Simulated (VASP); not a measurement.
# YS (Fm-3m) in VASP: settings compared, part 6 of 7

VASP 6.6.1.

### Step 84. Equation of state, PBE, 21.27 Å³/atom

File INCAR:

```
PREC = Accurate ; ENCUT = 350
EDIFF = 1E-6 ; ISMEAR = 0
SIGMA = 0.05 ; LREAL = F
LASPH = T ; NELM = 100
ALGO = Normal ; ISIF = 2
LWAVE = F ; LCHARG = F
GGA = PE ; ADDGRID = F
```

File KPOINTS:

```
Automatic mesh
0
Gamma
  10 10 10
```

File POSCAR:

```
YS
1.0
    0.0000000000      2.7708166183      2.7708166183
    2.7708166183      0.0000000000      2.7708166183
    2.7708166183      2.7708166183      0.0000000000
Y S
1 1
Direct
    0.5000000000      0.5000000000      0.5000000000
    0.0000000000      0.0000000000      0.0000000000
```

Potentials or basis: VASP PAW PBE potentials, release 64 (Y_sv, S).

Started as:

```
$ cat potpaw_PBE.64/Y_sv/POTCAR potpaw_PBE.64/S/POTCAR > POTCAR
$ mpirun -np 1 vasp_std > vasp.out
```

It took 13 s on 1 thread of Intel Xeon Platinum 8488C (Sapphire Rapids), shared host; peak memory 0.15 GiB.

The run converged, but some of its settings lie outside the range that counts as converged, so its numbers aren't taken as properties of the crystal.

What came out:

| Property | Result |
| --- | --- |
| Free energy | -14.5900 eV |
| Pressure | -0.7 GPa |
| Band gap on the k mesh | none (metal or under the smearing width) |

### Step 85. Equation of state, PBE, 20.03 Å³/atom

INCAR: that of step 84 with these lines changed.

```diff
@@ -1,2 +1,2 @@
-PREC = Accurate ; ENCUT = 350
+PREC = Accurate ; ENCUT = 400
 EDIFF = 1E-6 ; ISMEAR = 0
```

KPOINTS is that of step 84.

File POSCAR:

```
YS
1.0
    0.0000000000      2.7159344687      2.7159344687
    2.7159344687      0.0000000000      2.7159344687
    2.7159344687      2.7159344687      0.0000000000
Y S
1 1
Direct
    0.5000000000      0.5000000000      0.5000000000
    0.0000000000      0.0000000000      0.0000000000
```

Started as:

```
$ cat potpaw_PBE.64/Y_sv/POTCAR potpaw_PBE.64/S/POTCAR > POTCAR
$ mpirun -np 1 vasp_std > vasp.out
```

Run time: 18 s. Hardware: 1 thread of Intel Xeon Platinum 8488C (Sapphire Rapids), shared host; peak memory 0.17 GiB.

These settings aren't checked as converged: the numbers below hold their error.

Results:

```yaml
Free_energy: -14.5554 eV
Pressure: 5.5 GPa
Band_gap_on_the_k_mesh: none (metal or under the smearing width)
```

### Step 86. Equation of state, PBE, 21.27 Å³/atom

INCAR is that of step 85.

KPOINTS is that of step 85.

File POSCAR:

```
YS
1.0
    0.0000000000      2.7708166183      2.7708166183
    2.7708166183      0.0000000000      2.7708166183
    2.7708166183      2.7708166183      0.0000000000
Y S
1 1
Direct
    0.5000000000      0.5000000000      0.5000000000
    0.0000000000      0.0000000000      0.0000000000
```

Started as:

```
$ cat potpaw_PBE.64/Y_sv/POTCAR potpaw_PBE.64/S/POTCAR > POTCAR
$ mpirun -np 1 vasp_std > vasp.out
```

Wall time 19 s (1 thread of Intel Xeon Platinum 8488C (Sapphire Rapids), shared host); peak memory 0.17 GiB.

These settings aren't checked as converged: the numbers below hold their error.

What came out:

```
Free energy            : -14.5908 eV
Pressure               : -0.7 GPa
Band gap on the k mesh : none (metal or under the smearing width)
```

### Step 87. Equation of state, PBE, 20.03 Å³/atom

INCAR: that of step 86 with these lines changed.

```diff
@@ -1,2 +1,2 @@
-PREC = Accurate ; ENCUT = 400
+PREC = Accurate ; ENCUT = 450
 EDIFF = 1E-6 ; ISMEAR = 0
```

KPOINTS is that of step 86.

File POSCAR:

```
YS
1.0
    0.0000000000      2.7159344687      2.7159344687
    2.7159344687      0.0000000000      2.7159344687
    2.7159344687      2.7159344687      0.0000000000
Y S
1 1
Direct
    0.5000000000      0.5000000000      0.5000000000
    0.0000000000      0.0000000000      0.0000000000
```

Potentials or basis: VASP PAW PBE potentials, release 64 (Y_sv, S).

Started as:

```
$ cat potpaw_PBE.64/Y_sv/POTCAR potpaw_PBE.64/S/POTCAR > POTCAR
$ mpirun -np 1 vasp_std > vasp.out
```

Run time: 19 s. Hardware: 1 thread of Intel Xeon Platinum 8488C (Sapphire Rapids), shared host; peak memory 0.17 GiB.

The run converged, but some of its settings lie outside the range that counts as converged, so its numbers aren't taken as properties of the crystal.

Results:

```
Free energy            : -14.5560 eV
Pressure               : 5.5 GPa
Band gap on the k mesh : none (metal or under the smearing width)
```

### Step 88. Equation of state, PBE, 21.27 Å³/atom

INCAR is that of step 87.

KPOINTS is that of step 87.

File POSCAR:

```
YS
1.0
    0.0000000000      2.7708166183      2.7708166183
    2.7708166183      0.0000000000      2.7708166183
    2.7708166183      2.7708166183      0.0000000000
Y S
1 1
Direct
    0.5000000000      0.5000000000      0.5000000000
    0.0000000000      0.0000000000      0.0000000000
```

Started as:

```
$ cat potpaw_PBE.64/Y_sv/POTCAR potpaw_PBE.64/S/POTCAR > POTCAR
$ mpirun -np 1 vasp_std > vasp.out
```

Run time: 20 s. Hardware: 1 thread of Intel Xeon Platinum 8488C (Sapphire Rapids), shared host; peak memory 0.17 GiB.

These settings aren't checked as converged: the numbers below hold their error.

What came out:

```
Free energy            : -14.5913 eV
Pressure               : -0.7 GPa
Band gap on the k mesh : none (metal or under the smearing width)
```

### Step 89. Equation of state, PBE, 20.03 Å³/atom

INCAR: that of step 88 with these lines changed.

```diff
@@ -1,3 +1,3 @@
 PREC = Accurate ; ENCUT = 450
-EDIFF = 1E-6 ; ISMEAR = 0
+EDIFF = 1E-6 ; ISMEAR = -5
 SIGMA = 0.05 ; LREAL = F
```

KPOINTS is that of step 88.

File POSCAR:

```
YS
1.0
    0.0000000000      2.7159344687      2.7159344687
    2.7159344687      0.0000000000      2.7159344687
    2.7159344687      2.7159344687      0.0000000000
Y S
1 1
Direct
    0.5000000000      0.5000000000      0.5000000000
    0.0000000000      0.0000000000      0.0000000000
```

Started as:

```
$ cat potpaw_PBE.64/Y_sv/POTCAR potpaw_PBE.64/S/POTCAR > POTCAR
$ mpirun -np 1 vasp_std > vasp.out
```

Wall time 20 s (1 thread of Intel Xeon Platinum 8488C (Sapphire Rapids), shared host); peak memory 0.18 GiB.

The run converged, but some of its settings lie outside the range that counts as converged, so its numbers aren't taken as properties of the crystal.

Results:

```
Free energy            : -14.5612 eV
Pressure               : 5.5 GPa
Band gap on the k mesh : none (metal or under the smearing width)
```

Caveat: tetrahedron occupations give inexact forces and stress in metals.

### Step 90. Equation of state, PBE, 21.27 Å³/atom

INCAR is that of step 89.

KPOINTS is that of step 89.

File POSCAR:

```
YS
1.0
    0.0000000000      2.7708166183      2.7708166183
    2.7708166183      0.0000000000      2.7708166183
    2.7708166183      2.7708166183      0.0000000000
Y S
1 1
Direct
    0.5000000000      0.5000000000      0.5000000000
    0.0000000000      0.0000000000      0.0000000000
```

Potentials or basis: VASP PAW PBE potentials, release 64 (Y_sv, S).

Started as:

```
$ cat potpaw_PBE.64/Y_sv/POTCAR potpaw_PBE.64/S/POTCAR > POTCAR
$ mpirun -np 1 vasp_std > vasp.out
```

Wall time 19 s (1 thread of Intel Xeon Platinum 8488C (Sapphire Rapids), shared host); peak memory 0.17 GiB.

These settings aren't checked as converged: the numbers below hold their error.

What came out:

| Item | Value |
| --- | --- |
| Free energy | -14.5964 eV |
| Pressure | -0.7 GPa |
| Band gap on the k mesh | none (metal or under the smearing width) |

Caveat: tetrahedron occupations give inexact forces and stress in metals.

### Step 91. Equation of state, PBE, 20.03 Å³/atom

File INCAR:

```
PREC = Accurate ; ENCUT = 550
EDIFF = 1E-6 ; ISMEAR = 0
SIGMA = 0.05 ; LREAL = F
LASPH = T ; NELM = 100
ALGO = Normal ; ISIF = 2
LWAVE = F ; LCHARG = F
GGA = PE ; ADDGRID = F
```

KPOINTS is that of step 90.

File POSCAR:

```
YS
1.0
    0.0000000000      2.7159344687      2.7159344687
    2.7159344687      0.0000000000      2.7159344687
    2.7159344687      2.7159344687      0.0000000000
Y S
1 1
Direct
    0.5000000000      0.5000000000      0.5000000000
    0.0000000000      0.0000000000      0.0000000000
```

Started as:

```
$ cat potpaw_PBE.64/Y_sv/POTCAR potpaw_PBE.64/S/POTCAR > POTCAR
$ mpirun -np 1 vasp_std > vasp.out
```

Run time: 24 s. Hardware: 1 thread of Intel Xeon Platinum 8488C (Sapphire Rapids), shared host; peak memory 0.2 GiB.

The run converged, but some of its settings lie outside the range that counts as converged, so its numbers aren't taken as properties of the crystal.

What came out:

| Quantity | Value |
| --- | --- |
| Free energy | -14.5564 eV |
| Pressure | 5.5 GPa |
| Band gap on the k mesh | none (metal or under the smearing width) |

### Step 92. Equation of state, PBE, 21.27 Å³/atom

INCAR is that of step 91.

KPOINTS is that of step 91.

File POSCAR:

```
YS
1.0
    0.0000000000      2.7708166183      2.7708166183
    2.7708166183      0.0000000000      2.7708166183
    2.7708166183      2.7708166183      0.0000000000
Y S
1 1
Direct
    0.5000000000      0.5000000000      0.5000000000
    0.0000000000      0.0000000000      0.0000000000
```

Started as:

```
$ cat potpaw_PBE.64/Y_sv/POTCAR potpaw_PBE.64/S/POTCAR > POTCAR
$ mpirun -np 1 vasp_std > vasp.out
```

It took 25 s on 1 thread of Intel Xeon Platinum 8488C (Sapphire Rapids), shared host; peak memory 0.19 GiB.

The run converged, but some of its settings lie outside the range that counts as converged, so its numbers aren't taken as properties of the crystal.

What came out:

* Free energy: -14.5916 eV
* Pressure: -0.7 GPa
* Band gap on the k mesh: none (metal or under the smearing width)

### Step 93. Equation of state, PBE, 20.03 Å³/atom

INCAR: that of step 92 with these lines changed.

```diff
@@ -1,2 +1,2 @@
-PREC = Accurate ; ENCUT = 550
+PREC = Low ; ENCUT = 550
 EDIFF = 1E-6 ; ISMEAR = 0
```

KPOINTS is that of step 92.

File POSCAR:

```
YS
1.0
    0.0000000000      2.7159344687      2.7159344687
    2.7159344687      0.0000000000      2.7159344687
    2.7159344687      2.7159344687      0.0000000000
Y S
1 1
Direct
    0.5000000000      0.5000000000      0.5000000000
    0.0000000000      0.0000000000      0.0000000000
```

Potentials or basis: VASP PAW PBE potentials, release 64 (Y_sv, S).

Started as:

```
$ cat potpaw_PBE.64/Y_sv/POTCAR potpaw_PBE.64/S/POTCAR > POTCAR
$ mpirun -np 1 vasp_std > vasp.out
```

Wall time 13 s (1 thread of Intel Xeon Platinum 8488C (Sapphire Rapids), shared host); peak memory 0.13 GiB.

These settings aren't checked as converged: the numbers below hold their error.

Results:

```yaml
Free_energy: -14.5564 eV
Pressure: 5.5 GPa
Band_gap_on_the_k_mesh: none (metal or under the smearing width)
```

### Step 94. Equation of state, PBE, 21.27 Å³/atom

INCAR is that of step 93.

KPOINTS is that of step 93.

File POSCAR:

```
YS
1.0
    0.0000000000      2.7708166183      2.7708166183
    2.7708166183      0.0000000000      2.7708166183
    2.7708166183      2.7708166183      0.0000000000
Y S
1 1
Direct
    0.5000000000      0.5000000000      0.5000000000
    0.0000000000      0.0000000000      0.0000000000
```

Started as:

```
$ cat potpaw_PBE.64/Y_sv/POTCAR potpaw_PBE.64/S/POTCAR > POTCAR
$ mpirun -np 1 vasp_std > vasp.out
```

Run time: 13 s. Hardware: 1 thread of Intel Xeon Platinum 8488C (Sapphire Rapids), shared host; peak memory 0.13 GiB.

The run converged, but some of its settings lie outside the range that counts as converged, so its numbers aren't taken as properties of the crystal.

Results:

```yaml
Free_energy: -14.5916 eV
Pressure: -0.7 GPa
Band_gap_on_the_k_mesh: none (metal or under the smearing width)
```

### Step 95. Equation of state, PBE, 20.03 Å³/atom

INCAR: that of step 94 with these lines changed.

```diff
@@ -1,2 +1,2 @@
-PREC = Low ; ENCUT = 550
+PREC = Normal ; ENCUT = 550
 EDIFF = 1E-6 ; ISMEAR = 0
```

KPOINTS is that of step 94.

File POSCAR:

```
YS
1.0
    0.0000000000      2.7159344687      2.7159344687
    2.7159344687      0.0000000000      2.7159344687
    2.7159344687      2.7159344687      0.0000000000
Y S
1 1
Direct
    0.5000000000      0.5000000000      0.5000000000
    0.0000000000      0.0000000000      0.0000000000
```

Started as:

```
$ cat potpaw_PBE.64/Y_sv/POTCAR potpaw_PBE.64/S/POTCAR > POTCAR
$ mpirun -np 1 vasp_std > vasp.out
```

It took 14 s on 1 thread of Intel Xeon Platinum 8488C (Sapphire Rapids), shared host; peak memory 0.16 GiB.

These settings aren't checked as converged: the numbers below hold their error.

Results:

* Free energy: -14.5564 eV
* Pressure: 5.5 GPa
* Band gap on the k mesh: none (metal or under the smearing width)

### Step 96. Equation of state, PBE, 21.27 Å³/atom

INCAR is that of step 95.

KPOINTS is that of step 95.

File POSCAR:

```
YS
1.0
    0.0000000000      2.7708166183      2.7708166183
    2.7708166183      0.0000000000      2.7708166183
    2.7708166183      2.7708166183      0.0000000000
Y S
1 1
Direct
    0.5000000000      0.5000000000      0.5000000000
    0.0000000000      0.0000000000      0.0000000000
```

Potentials or basis: VASP PAW PBE potentials, release 64 (Y_sv, S).

Started as:

```
$ cat potpaw_PBE.64/Y_sv/POTCAR potpaw_PBE.64/S/POTCAR > POTCAR
$ mpirun -np 1 vasp_std > vasp.out
```

It took 14 s on 1 thread of Intel Xeon Platinum 8488C (Sapphire Rapids), shared host; peak memory 0.16 GiB.

The run converged, but some of its settings lie outside the range that counts as converged, so its numbers aren't taken as properties of the crystal.

Results:

```yaml
Free_energy: -14.5916 eV
Pressure: -0.7 GPa
Band_gap_on_the_k_mesh: none (metal or under the smearing width)
```

### Step 97. Equation of state, PBE, 20.03 Å³/atom

File INCAR:

```
PREC = Accurate ; ENCUT = 550
EDIFF = 1E-6 ; ISMEAR = 0
SIGMA = 0.05 ; LREAL = Auto
LASPH = T ; NELM = 100
ALGO = Normal ; ISIF = 2
LWAVE = F ; LCHARG = F
GGA = PE ; ADDGRID = F
```

KPOINTS is that of step 96.

File POSCAR:

```
YS
1.0
    0.0000000000      2.7159344687      2.7159344687
    2.7159344687      0.0000000000      2.7159344687
    2.7159344687      2.7159344687      0.0000000000
Y S
1 1
Direct
    0.5000000000      0.5000000000      0.5000000000
    0.0000000000      0.0000000000      0.0000000000
```

Started as:

```
$ cat potpaw_PBE.64/Y_sv/POTCAR potpaw_PBE.64/S/POTCAR > POTCAR
$ mpirun -np 1 vasp_std > vasp.out
```

It took 44 s on 1 thread of Intel Xeon Platinum 8488C (Sapphire Rapids), shared host; peak memory 0.17 GiB.

These settings aren't checked as converged: the numbers below hold their error.

What came out:

```yaml
Free_energy: -14.5566 eV
Pressure: 5.5 GPa
Band_gap_on_the_k_mesh: none (metal or under the smearing width)
```

### Step 98. Equation of state, PBE, 21.27 Å³/atom

INCAR is that of step 97.

KPOINTS is that of step 97.

File POSCAR:

```
YS
1.0
    0.0000000000      2.7708166183      2.7708166183
    2.7708166183      0.0000000000      2.7708166183
    2.7708166183      2.7708166183      0.0000000000
Y S
1 1
Direct
    0.5000000000      0.5000000000      0.5000000000
    0.0000000000      0.0000000000      0.0000000000
```

Started as:

```
$ cat potpaw_PBE.64/Y_sv/POTCAR potpaw_PBE.64/S/POTCAR > POTCAR
$ mpirun -np 1 vasp_std > vasp.out
```

Run time: 42 s. Hardware: 1 thread of Intel Xeon Platinum 8488C (Sapphire Rapids), shared host; peak memory 0.17 GiB.

These settings aren't checked as converged: the numbers below hold their error.

What came out:

```
Free energy            : -14.5917 eV
Pressure               : -0.7 GPa
Band gap on the k mesh : none (metal or under the smearing width)
```

### Step 99. Equation of state, PBE, 20.03 Å³/atom

File INCAR:

```
PREC = Accurate ; ENCUT = 550
EDIFF = 1E-4 ; ISMEAR = 0
SIGMA = 0.05 ; LREAL = F
LASPH = T ; NELM = 100
ALGO = Normal ; ISIF = 2
LWAVE = F ; LCHARG = F
GGA = PE ; ADDGRID = F
```

KPOINTS is that of step 98.

File POSCAR:

```
YS
1.0
    0.0000000000      2.7159344687      2.7159344687
    2.7159344687      0.0000000000      2.7159344687
    2.7159344687      2.7159344687      0.0000000000
Y S
1 1
Direct
    0.5000000000      0.5000000000      0.5000000000
    0.0000000000      0.0000000000      0.0000000000
```

Potentials or basis: VASP PAW PBE potentials, release 64 (Y_sv, S).

Started as:

```
$ cat potpaw_PBE.64/Y_sv/POTCAR potpaw_PBE.64/S/POTCAR > POTCAR
$ mpirun -np 1 vasp_std > vasp.out
```

Wall time 22 s (1 thread of Intel Xeon Platinum 8488C (Sapphire Rapids), shared host); peak memory 0.19 GiB.

These settings aren't checked as converged: the numbers below hold their error.

What came out:

```
Free energy            : -14.5564 eV
Pressure               : 5.6 GPa
Band gap on the k mesh : none (metal or under the smearing width)
```

### Step 100. Equation of state, PBE, 21.27 Å³/atom

INCAR is that of step 99.

KPOINTS is that of step 99.

File POSCAR:

```
YS
1.0
    0.0000000000      2.7708166183      2.7708166183
    2.7708166183      0.0000000000      2.7708166183
    2.7708166183      2.7708166183      0.0000000000
Y S
1 1
Direct
    0.5000000000      0.5000000000      0.5000000000
    0.0000000000      0.0000000000      0.0000000000
```

Started as:

```
$ cat potpaw_PBE.64/Y_sv/POTCAR potpaw_PBE.64/S/POTCAR > POTCAR
$ mpirun -np 1 vasp_std > vasp.out
```

It took 22 s on 1 thread of Intel Xeon Platinum 8488C (Sapphire Rapids), shared host; peak memory 0.19 GiB.

The run converged, but some of its settings lie outside the range that counts as converged, so its numbers aren't taken as properties of the crystal.

Results:

* Free energy: -14.5916 eV
* Pressure: -0.6 GPa
* Band gap on the k mesh: none (metal or under the smearing width)

### Step 101. Equation of state, PBE, 20.03 Å³/atom

File INCAR:

```
PREC = Accurate ; ENCUT = 450
EDIFF = 1E-6 ; ISMEAR = 0
SIGMA = 0.05 ; LREAL = F
LASPH = T ; NELM = 100
ALGO = Normal ; ISIF = 2
LWAVE = F ; LCHARG = F
GGA = PE ; ADDGRID = F
```

File KPOINTS:

```
Automatic mesh
0
Gamma
  12 12 12
```

File POSCAR:

```
YS
1.0
    0.0000000000      2.7159344687      2.7159344687
    2.7159344687      0.0000000000      2.7159344687
    2.7159344687      2.7159344687      0.0000000000
Y S
1 1
Direct
    0.5000000000      0.5000000000      0.5000000000
    0.0000000000      0.0000000000      0.0000000000
```

Started as:

```
$ cat potpaw_PBE.64/Y_sv/POTCAR potpaw_PBE.64/S/POTCAR > POTCAR
$ mpirun -np 1 vasp_std > vasp.out
```

Wall time 26 s (1 thread of Intel Xeon Platinum 8488C (Sapphire Rapids), shared host); peak memory 0.18 GiB.

These settings aren't checked as converged: the numbers below hold their error.

Results:

```
Free energy            : -14.5664 eV
Pressure               : 5.4 GPa
Band gap on the k mesh : none (metal or under the smearing width)
```

### Step 102. Equation of state, PBE, 21.27 Å³/atom

INCAR is that of step 101.

KPOINTS is that of step 101.

File POSCAR:

```
YS
1.0
    0.0000000000      2.7708166183      2.7708166183
    2.7708166183      0.0000000000      2.7708166183
    2.7708166183      2.7708166183      0.0000000000
Y S
1 1
Direct
    0.5000000000      0.5000000000      0.5000000000
    0.0000000000      0.0000000000      0.0000000000
```

Potentials or basis: VASP PAW PBE potentials, release 64 (Y_sv, S).

Started as:

```
$ cat potpaw_PBE.64/Y_sv/POTCAR potpaw_PBE.64/S/POTCAR > POTCAR
$ mpirun -np 1 vasp_std > vasp.out
```

It took 25 s on 1 thread of Intel Xeon Platinum 8488C (Sapphire Rapids), shared host; peak memory 0.18 GiB.

The run converged, but some of its settings lie outside the range that counts as converged, so its numbers aren't taken as properties of the crystal.

Results:

* Free energy: -14.6008 eV
* Pressure: -0.8 GPa
* Band gap on the k mesh: none (metal or under the smearing width)

### Step 103. Equation of state, PBE, 20.03 Å³/atom

INCAR: that of step 102 with these lines changed.

```diff
@@ -1,2 +1,2 @@
-PREC = Accurate ; ENCUT = 450
+PREC = Accurate ; ENCUT = 700
 EDIFF = 1E-6 ; ISMEAR = 0
```

File KPOINTS:

```
Automatic mesh
0
Gamma
  10 10 10
```

File POSCAR:

```
YS
1.0
    0.0000000000      2.7159344687      2.7159344687
    2.7159344687      0.0000000000      2.7159344687
    2.7159344687      2.7159344687      0.0000000000
Y S
1 1
Direct
    0.5000000000      0.5000000000      0.5000000000
    0.0000000000      0.0000000000      0.0000000000
```

Started as:

```
$ cat potpaw_PBE.64/Y_sv/POTCAR potpaw_PBE.64/S/POTCAR > POTCAR
$ mpirun -np 1 vasp_std > vasp.out
```

Wall time 34 s (1 thread of Intel Xeon Platinum 8488C (Sapphire Rapids), shared host); peak memory 0.24 GiB.

The run converged, but some of its settings lie outside the range that counts as converged, so its numbers aren't taken as properties of the crystal.

Results:

- Free energy: -14.5567 eV
- Pressure: 5.6 GPa
- Band gap on the k mesh: none (metal or under the smearing width)

### Step 104. Equation of state, PBE, 21.27 Å³/atom

INCAR is that of step 103.

KPOINTS is that of step 103.

File POSCAR:

```
YS
1.0
    0.0000000000      2.7708166183      2.7708166183
    2.7708166183      0.0000000000      2.7708166183
    2.7708166183      2.7708166183      0.0000000000
Y S
1 1
Direct
    0.5000000000      0.5000000000      0.5000000000
    0.0000000000      0.0000000000      0.0000000000
```

Started as:

```
$ cat potpaw_PBE.64/Y_sv/POTCAR potpaw_PBE.64/S/POTCAR > POTCAR
$ mpirun -np 1 vasp_std > vasp.out
```

It took 33 s on 1 thread of Intel Xeon Platinum 8488C (Sapphire Rapids), shared host; peak memory 0.24 GiB.

These settings aren't checked as converged: the numbers below hold their error.

Results:

- Free energy: -14.5919 eV
- Pressure: -0.7 GPa
- Band gap on the k mesh: none (metal or under the smearing width)

[end of part 6 of 7]
